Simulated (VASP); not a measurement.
# ZrIn3 (I4/mmm) in VASP: further runs

Runs on ZrIn3. Level: PBE. Tasks: single point.

Everything below comes from runs of VASP 6.6.1. Logs are shortened: lines on timing, memory, paths and dates and some standing lists are left out, and cuts for length are marked.

**1. Starting point**

Symmetry: I4/mmm, No. 139, tetragonal system. The conventional cell has a = 4.263 Å, b = 4.263 Å, c = 9.870 Å, α = 90.00°, β = 90.00°, γ = 90.00°. Around In (site symmetry 4/mmm) lie 4 Zr at 3.01 Å and 8 In at 3.26 Å. In (site symmetry -4m2) has 8 In at 3.01 to 3.26 Å and 4 Zr at 3.26 Å as nearest neighbours. Zr (site symmetry 4/mmm) has 12 In at 3.01 to 3.26 Å as nearest neighbours.

The cell comes from a database or a generator and needn't be the stable form of this composition.

**2. Single point, PBE**

File INCAR:

```
ADDGRID = False
ALGO = Normal
EDIFF = 1E-6
ENCUT = 500
GGA = PE
ISIF = 2
ISMEAR = 1
LASPH = True
LCHARG = False
LREAL = False
LWAVE = False
NELM = 100
PREC = Normal
SIGMA = 0.2
```

File KPOINTS:

```
k-points
0
Gamma
  11 11 11
```

File POSCAR:

```
ZrIn3
1.0
   -2.1315156524      2.1315156524      4.9351089077
    2.1315156524     -2.1315156524      4.9351089077
    2.1315156524      2.1315156524     -4.9351089077
In Zr
3 1
Direct
    0.5000000000      0.5000000000      0.0000000000
    0.7500000000      0.2500000000      0.5000000000
    0.2500000000      0.7500000000      0.5000000000
    0.0000000000      0.0000000000      0.0000000000
```

Potentials or basis: VASP PAW PBE potentials, release 64 (In, Zr_sv).

Command:

```bash
> cat potpaw_PBE.64/In/POTCAR potpaw_PBE.64/Zr_sv/POTCAR > POTCAR
> mpirun -np 1 vasp_std > vasp.out
```

OUTCAR:

```text
EDIFF = 1E-6
   ENCUT = 500
   GGA = PE
   ISIF = 2
   ISMEAR = 1
   LASPH = True
   LREAL = False
   NELM = 100
   PREC = Normal

 Found    126 irreducible k-points:

 Following reciprocal coordinates:
            Coordinates               Weight
  0.000000  0.000000  0.000000      1.000000
  0.090909  0.000000 -0.000000      8.000000
  0.181818  0.000000  0.000000      8.000000
  0.272727  0.000000 -0.000000      8.000000
  0.363636 -0.000000  0.000000      8.000000
  0.454545 -0.000000  0.000000      8.000000
   k-points           NKPTS =    126   k-points in BZ     NKDIM =    126   number of bands    NBANDS=     14
   number of dos      NEDOS =    301   number of ions     NIONS =      4
   total plane-waves  NPLWV =  32768
   dimension x,y,z NGX =    32 NGY =   32 NGZ =   32
   dimension x,y,z NGXF=    64 NGYF=   64 NGZF=   64
   ions per type =               3   1
   NGX,Y,Z   is equivalent  to a cutoff of   9.20,  9.20,  9.20 a.u.
   NGXF,Y,Z  is equivalent  to a cutoff of  18.40, 18.40, 18.40 a.u.
 SYSTEM =  unknown system
   PREC   = normal    normal or accurate (medium, high low for compatibility)
   ISTART =      0    job   : 0-new  1-cont  2-samecut
   ICHARG =      2    charge: 1-file 2-atom 10-const
   ISPIN  =      1    spin polarized calculation?
   LNONCOLLINEAR =      F non collinear calculations
   LSORBIT =      F    spin-orbit coupling
   LASPH  =      T    aspherical Exc in radial PAW
   ENCUT  =  500.0 eV  36.75 Ry    6.06 a.u.  10.54 10.54 10.54*2*pi/ulx,y,z
   NELM   =    100;   NELMIN=  2; NELMDL= -5     # of ELM steps
   EDIFF  = 0.1E-05   stopping-criterion for ELM
   LREAL  =      F    real-space projection
   EDIFFG = 0.1E-04   stopping-criterion for IOM
   NSW    =      0    number of steps for IOM
   IBRION =     -1    ionic relax: 0-MD 1-quasi-New 2-CG
   NFREE  =      0    steps in history (QN), initial steepest desc. (CG)
   ISIF   =      2    stress and relaxation
   ISYM   =      2    0-nonsym 1-usesym 2-fastsym
   POTIM  = 0.5000    time-step for ionic-motion
   TEBEG  =    0.0;   TEEND  =   0.0 temperature during run
   PSTRESS=    0.0 pullay stress
   NELECT =      21.0000    total number of electrons
   NUPDOWN=      -1.0000    fix difference up-down
   EMIN   =  10.00;   EMAX   =-10.00  energy-range for DOS
   EFERMI =   0.00;   METHOD = LEGACY
   ISMEAR =     1;   SIGMA  =   0.20  broadening in eV -4-tet -1-fermi 0-gaus
   EFERMI_NEDOS =   21; number of points for ismear=-14 and -15
   IALGO  =     38    algorithm
   IMIX   =      4    mixing-type and parameters
     AMIX     =   0.40;   BMIX     =  1.00
     AMIX_MAG =   1.60;   BMIX_MAG =  1.00
  volume/ion in A,a.u.               =      22.42       151.31
  Fermi-wavevector in a.u.,A,eV,Ry     =   1.009028  1.906787 13.852609  1.018138
  Thomas-Fermi vector in A             =   2.141931
   LORBIT       =      0    0 simple, 1 ext, 2 COOP (PROOUT), +10 PAW based schemes
   GGA     = PE    functional components
   LHFCALC =     F    Hartree Fock is set to
   AEXX    =    0.0000 exact exchange contribution
   IVDW    =     0    specifies the selected vdW correction
   LEPSILON=     F    determine dielectric tensor
   LRPA    =     F    only Hartree local field effects (RPA)
 non-spin polarized calculation
 Methfessel and Paxton  Order N= 1 SIGMA  =   0.20
  energy-cutoff  :      500.00
  volume of cell :       89.69
 maximum number of plane-waves:      2294
   NGX = 21   NGY = 21   NGZ = 21

 number of electron      20.9999998 magnetization

 Free energy of the ion-electron system (eV)
  ---------------------------------------------------
  ext. energy  EPLUGINS =         0.00000000
  ---------------------------------------------------
  free energy    TOTEN  =       -17.06071749 eV

  energy without entropy =      -17.06276930  energy(sigma->0) =      -17.06140143

 E-fermi :   6.9848     XC(G=0): -10.6531

 val. band max:        6.9817953928   @ k =  -0.4545  -0.4545   0.2727
 cond. band min:       6.9883521169   @ k =  -0.3636   0.4545   0.2727
 fundamental gap:      0.0065567241
 Fermi energy:         6.9847988048

 k-point     1 :       0.0000    0.0000    0.0000
  band No.  band energies     occupation
      1     -42.0574      2.00000
      2     -20.1267      2.00000
      3     -20.1267      2.00000
      4     -20.0544      2.00000
      5      -2.6212      2.00000
      6       3.3300      2.00000
      7       4.4387      2.00000
      8       5.8232      2.00000
      9       5.8232      2.00000
     10       5.8696      2.00000
     11       7.0916      0.22336
     12       8.4221     -0.00000
     13       8.9666     -0.00000
     14       8.9666     -0.00000

 k-point     2 :       0.0909    0.0000   -0.0000
  band No.  band energies     occupation
      1     -42.0574      2.00000
      2     -20.1292      2.00000
      3     -20.1253      2.00000
      4     -20.0541      2.00000
      5      -2.5291      2.00000
      6       3.1964      2.00000
      7       4.5388      2.00000
      8       5.2709      2.00000
      9       5.8032      2.00000
     10       5.8941      2.00000
     11       7.7276     -0.00000
     12       7.8355     -0.00000
     13       8.6702     -0.00000
     14       9.6253     -0.00000
[... 37 lines left out ...]
      1     -42.0569      2.00000
      2     -20.1525      2.00000
      3     -20.1122      2.00000
      4     -20.0516      2.00000
      5      -1.1886      2.00000
      6       1.4409      2.00000
      7       3.3166      2.00000
      8       4.2044      2.00000
      9       6.0016      2.00000
     10       6.4044      2.00032
     11       7.1748     -0.03822
     12       8.3718     -0.00000
     13       9.2776     -0.00000
     14       9.9313     -0.00000

 k-point     6 :       0.4545   -0.0000    0.0000
  band No.  band energies     occupation
      1     -42.0568      2.00000
      2     -20.1572      2.00000
      3     -20.1095      2.00000
      4     -20.0511      2.00000
      5      -0.4351      2.00000
      6       0.4961      2.00000
      7       3.4365      2.00000
      8       3.7493      2.00000
      9       5.8522      2.00000
     10       6.6190      2.02669
     11       7.4806     -0.00254
     12       8.6753     -0.00000
     13       9.5142     -0.00000
     14       9.6716     -0.00000

 [... further k-points ...]

------------------------ aborting loop because EDIFF is reached ----------------------------------------

  FORCE on cell =-STRESS in cart. coord.  units (eV):
  Direction    XX          YY          ZZ          XY          YZ          ZX
  --------------------------------------------------------------------------------------
  -------------------------------------------------------------------------------------
  Total        1.0939041      1.0939041      1.1173087      0.0000000     -0.0000000      0.0000000
  in kB       19.5414175     19.5414175     19.9595147      0.0000000     -0.0000000      0.0000000
  external PRESSURE =      19.6807832 kB  Pullay stress =       0.0000000 kB

 VOLUME and BASIS-vectors are now :
 -----------------------------------------------------------------------------
  energy-cutoff  :      500.00
  volume of cell :       89.69
      direct lattice vectors                 reciprocal lattice vectors
    -2.131515652  2.131515652  4.935108908     0.000000000  0.234574867  0.101314887
     2.131515652 -2.131515652  4.935108908     0.234574867  0.000000000  0.101314887
     2.131515652  2.131515652 -4.935108908     0.234574867  0.234574867  0.000000000

 POSITION                                       TOTAL-FORCE (eV/Angst)
 -----------------------------------------------------------------------------------
      0.00000      0.00000      4.93511         0.000000     -0.000000     -0.000000
      0.00000      2.13152      2.46755        -0.000000     -0.000000     -0.000000
      2.13152      0.00000      2.46755         0.000000      0.000000      0.000000
      0.00000      0.00000      0.00000         0.000000     -0.000000     -0.000000
 -----------------------------------------------------------------------------------
    total drift:                                0.000000     -0.000000     -0.000000

  FREE ENERGIE OF THE ION-ELECTRON SYSTEM (eV)
  ---------------------------------------------------
  free  energy   TOTEN  =       -17.0607174877 eV

  energy  without entropy=      -17.0627693005  energy(sigma->0) =      -17.06140143
```

stdout:

```text
POSCAR found type information on POSCAR InZr
 POSCAR found :  2 types and       4 ions
 scaLAPACK will be used
 LDA part: xc-table for (Slater+PW92), standard interpolation
 POSCAR, INCAR and KPOINTS ok, starting setup
 FFT: planning ... GRIDC
 FFT: planning ... GRID_SOFT
 FFT: planning ... GRID
 WAVECAR not read
 entering main loop
```

It took 42 s on 1 thread of Intel Xeon 6975P-C (Granite Rapids), shared host; peak memory 0.3 GiB.

The run converged, but some of its settings lie outside the range that counts as converged, so its numbers aren't taken as properties of the crystal.

Results:

- Free energy: -17.0607 eV
- Pressure: 2.0 GPa
- Band gap on the k mesh: none (metal or under the smearing width)

**3. Single point, PBE**

Edit INCAR of step 2 so:

```diff
@@ -9,6 +9,6 @@
 LCHARG = False
-LREAL = False
+LREAL = Auto
 LWAVE = False
 NELM = 100
-PREC = Normal
+PREC = Accurate
 SIGMA = 0.2
```

KPOINTS is that of step 2.

POSCAR is that of step 2.

Potentials or basis: VASP PAW PBE potentials, release 64 (In, Zr_sv).

Command:

```bash
> cat potpaw_PBE.64/In/POTCAR potpaw_PBE.64/Zr_sv/POTCAR > POTCAR
> mpirun -np 1 vasp_std > vasp.out
```

Run time: 3.3 min. Hardware: 1 thread of Intel Xeon 6975P-C (Granite Rapids), shared host; peak memory 0.32 GiB.

The run converged, but some of its settings lie outside the range that counts as converged, so its numbers aren't taken as properties of the crystal.

What came out:

| Quantity | Value |
| --- | --- |
| Free energy | -17.0629 eV |
| Pressure | 1.9 GPa |
| Band gap on the k mesh | none (metal or under the smearing width) |

**4. Single point, PBE**

File INCAR:

```
ADDGRID = False
ALGO = Normal
EDIFF = 1E-4
ENCUT = 500
GGA = PE
ISIF = 2
ISMEAR = 1
LASPH = True
LCHARG = False
LREAL = False
LWAVE = False
NELM = 100
PREC = Accurate
SIGMA = 0.2
```

KPOINTS is that of step 3.

POSCAR is that of step 3.

Potentials or basis: VASP PAW PBE potentials, release 64 (In, Zr_sv).

Command:

```bash
> cat potpaw_PBE.64/In/POTCAR potpaw_PBE.64/Zr_sv/POTCAR > POTCAR
> mpirun -np 1 vasp_std > vasp.out
```

OUTCAR:

```text
EDIFF = 1E-4
   ENCUT = 500
   GGA = PE
   ISIF = 2
   ISMEAR = 1
   LASPH = True
   LREAL = False
   NELM = 100
   PREC = Accurate

 Found    126 irreducible k-points:

 Following reciprocal coordinates:
            Coordinates               Weight
  0.000000  0.000000  0.000000      1.000000
  0.090909  0.000000 -0.000000      8.000000
  0.181818  0.000000  0.000000      8.000000
  0.272727  0.000000 -0.000000      8.000000
  0.363636 -0.000000  0.000000      8.000000
  0.454545 -0.000000  0.000000      8.000000
   k-points           NKPTS =    126   k-points in BZ     NKDIM =    126   number of bands    NBANDS=     14
   number of dos      NEDOS =    301   number of ions     NIONS =      4
   total plane-waves  NPLWV =  74088
   dimension x,y,z NGX =    42 NGY =   42 NGZ =   42
   dimension x,y,z NGXF=    84 NGYF=   84 NGZF=   84
   ions per type =               3   1
   NGX,Y,Z   is equivalent  to a cutoff of  12.07, 12.07, 12.07 a.u.
   NGXF,Y,Z  is equivalent  to a cutoff of  24.15, 24.15, 24.15 a.u.
 SYSTEM =  unknown system
   PREC   = accura    normal or accurate (medium, high low for compatibility)
   ISTART =      0    job   : 0-new  1-cont  2-samecut
   ICHARG =      2    charge: 1-file 2-atom 10-const
   ISPIN  =      1    spin polarized calculation?
   LNONCOLLINEAR =      F non collinear calculations
   LSORBIT =      F    spin-orbit coupling
   LASPH  =      T    aspherical Exc in radial PAW
   ENCUT  =  500.0 eV  36.75 Ry    6.06 a.u.  10.54 10.54 10.54*2*pi/ulx,y,z
   NELM   =    100;   NELMIN=  2; NELMDL= -5     # of ELM steps
   EDIFF  = 0.1E-03   stopping-criterion for ELM
   LREAL  =      F    real-space projection
   EDIFFG = 0.1E-02   stopping-criterion for IOM
   NSW    =      0    number of steps for IOM
   IBRION =     -1    ionic relax: 0-MD 1-quasi-New 2-CG
   NFREE  =      0    steps in history (QN), initial steepest desc. (CG)
   ISIF   =      2    stress and relaxation
   ISYM   =      2    0-nonsym 1-usesym 2-fastsym
   POTIM  = 0.5000    time-step for ionic-motion
   TEBEG  =    0.0;   TEEND  =   0.0 temperature during run
   PSTRESS=    0.0 pullay stress
   NELECT =      21.0000    total number of electrons
   NUPDOWN=      -1.0000    fix difference up-down
   EMIN   =  10.00;   EMAX   =-10.00  energy-range for DOS
   EFERMI =   0.00;   METHOD = LEGACY
[... 24 lines left out ...]
 number of electron      21.0000000 magnetization

 Free energy of the ion-electron system (eV)
  ---------------------------------------------------
  ext. energy  EPLUGINS =         0.00000000
  ---------------------------------------------------
  free energy    TOTEN  =       -17.06071637 eV

  energy without entropy =      -17.06276789  energy(sigma->0) =      -17.06140021

 E-fermi :   6.9852     XC(G=0): -10.6530

 val. band max:        6.9822530875   @ k =  -0.4545  -0.4545   0.2727
 cond. band min:       6.9887909726   @ k =  -0.3636   0.4545   0.2727
 fundamental gap:      0.0065378851
 Fermi energy:         6.9852423651

 k-point     1 :       0.0000    0.0000    0.0000
  band No.  band energies     occupation
      1     -42.0553      2.00000
      2     -20.1248      2.00000
      3     -20.1248      2.00000
      4     -20.0527      2.00000
      5      -2.6211      2.00000
      6       3.3300      2.00000
      7       4.4387      2.00000
      8       5.8237      2.00000
      9       5.8237      2.00000
     10       5.8698      2.00000
     11       7.0920      0.22358
     12       8.4229     -0.00000
     13       8.9663     -0.00000
     14       8.9663     -0.00000
[... 71 lines left out ...]
      1     -42.0546      2.00000
      2     -20.1554      2.00000
      3     -20.1077      2.00000
      4     -20.0494      2.00000
      5      -0.4349      2.00000
      6       0.4963      2.00000
      7       3.4365      2.00000
      8       3.7493      2.00000
      9       5.8525      2.00000
     10       6.6194      2.02668
     11       7.4812     -0.00253
     12       8.6760     -0.00000
     13       9.5144     -0.00000
     14       9.6719     -0.00000

 [... further k-points ...]

------------------------ aborting loop because EDIFF is reached ----------------------------------------

  FORCE on cell =-STRESS in cart. coord.  units (eV):
  Direction    XX          YY          ZZ          XY          YZ          ZX
  --------------------------------------------------------------------------------------
  -------------------------------------------------------------------------------------
  Total        1.0759005      1.0759005      1.1020374      0.0000000      0.0000000     -0.0000000
  in kB       19.2198018     19.2198018     19.6867096      0.0000000      0.0000000     -0.0000000
  external PRESSURE =      19.3754377 kB  Pullay stress =       0.0000000 kB

 VOLUME and BASIS-vectors are now :
 -----------------------------------------------------------------------------
  energy-cutoff  :      500.00
  volume of cell :       89.69
      direct lattice vectors                 reciprocal lattice vectors
    -2.131515652  2.131515652  4.935108908     0.000000000  0.234574867  0.101314887
     2.131515652 -2.131515652  4.935108908     0.234574867  0.000000000  0.101314887
     2.131515652  2.131515652 -4.935108908     0.234574867  0.234574867  0.000000000

 POSITION                                       TOTAL-FORCE (eV/Angst)
 -----------------------------------------------------------------------------------
      0.00000      0.00000      4.93511        -0.000000      0.000000     -0.000000
      0.00000      2.13152      2.46755         0.000000      0.000000     -0.000000
      2.13152      0.00000      2.46755         0.000000     -0.000000      0.000000
      0.00000      0.00000      0.00000        -0.000000      0.000000     -0.000000
 -----------------------------------------------------------------------------------
    total drift:                               -0.000000     -0.000000     -0.000000

  FREE ENERGIE OF THE ION-ELECTRON SYSTEM (eV)
  ---------------------------------------------------
  free  energy   TOTEN  =       -17.0607163679 eV

  energy  without entropy=      -17.0627678945  energy(sigma->0) =      -17.06140021
```

stdout:

```text
POSCAR found type information on POSCAR InZr
 POSCAR found :  2 types and       4 ions
 scaLAPACK will be used
 LDA part: xc-table for (Slater+PW92), standard interpolation
 POSCAR, INCAR and KPOINTS ok, starting setup
 FFT: planning ... GRIDC
 FFT: planning ... GRID_SOFT
 FFT: planning ... GRID
 WAVECAR not read
 entering main loop
```

Wall time 80 s (1 thread of Intel Xeon 6975P-C (Granite Rapids), shared host); peak memory 0.37 GiB.

These settings aren't checked as converged: the numbers below hold their error.

What came out:

```
Free energy            : -17.0607 eV
Pressure               : 1.9 GPa
Band gap on the k mesh : none (metal or under the smearing width)
```

**5. The reference run**

An earlier run on the cell as given: functional PBE; potentials or basis VASP PAW PBE potentials, release 64 (In_d, Zr_sv); cutoff 520 eV; k mesh 9 × 9 × 9; occupations fermi-dirac, width 0.05 eV; no spin polarisation.

* Pressure: 1.6 GPa
* Band gap on the k mesh: none (metal or under the smearing width)
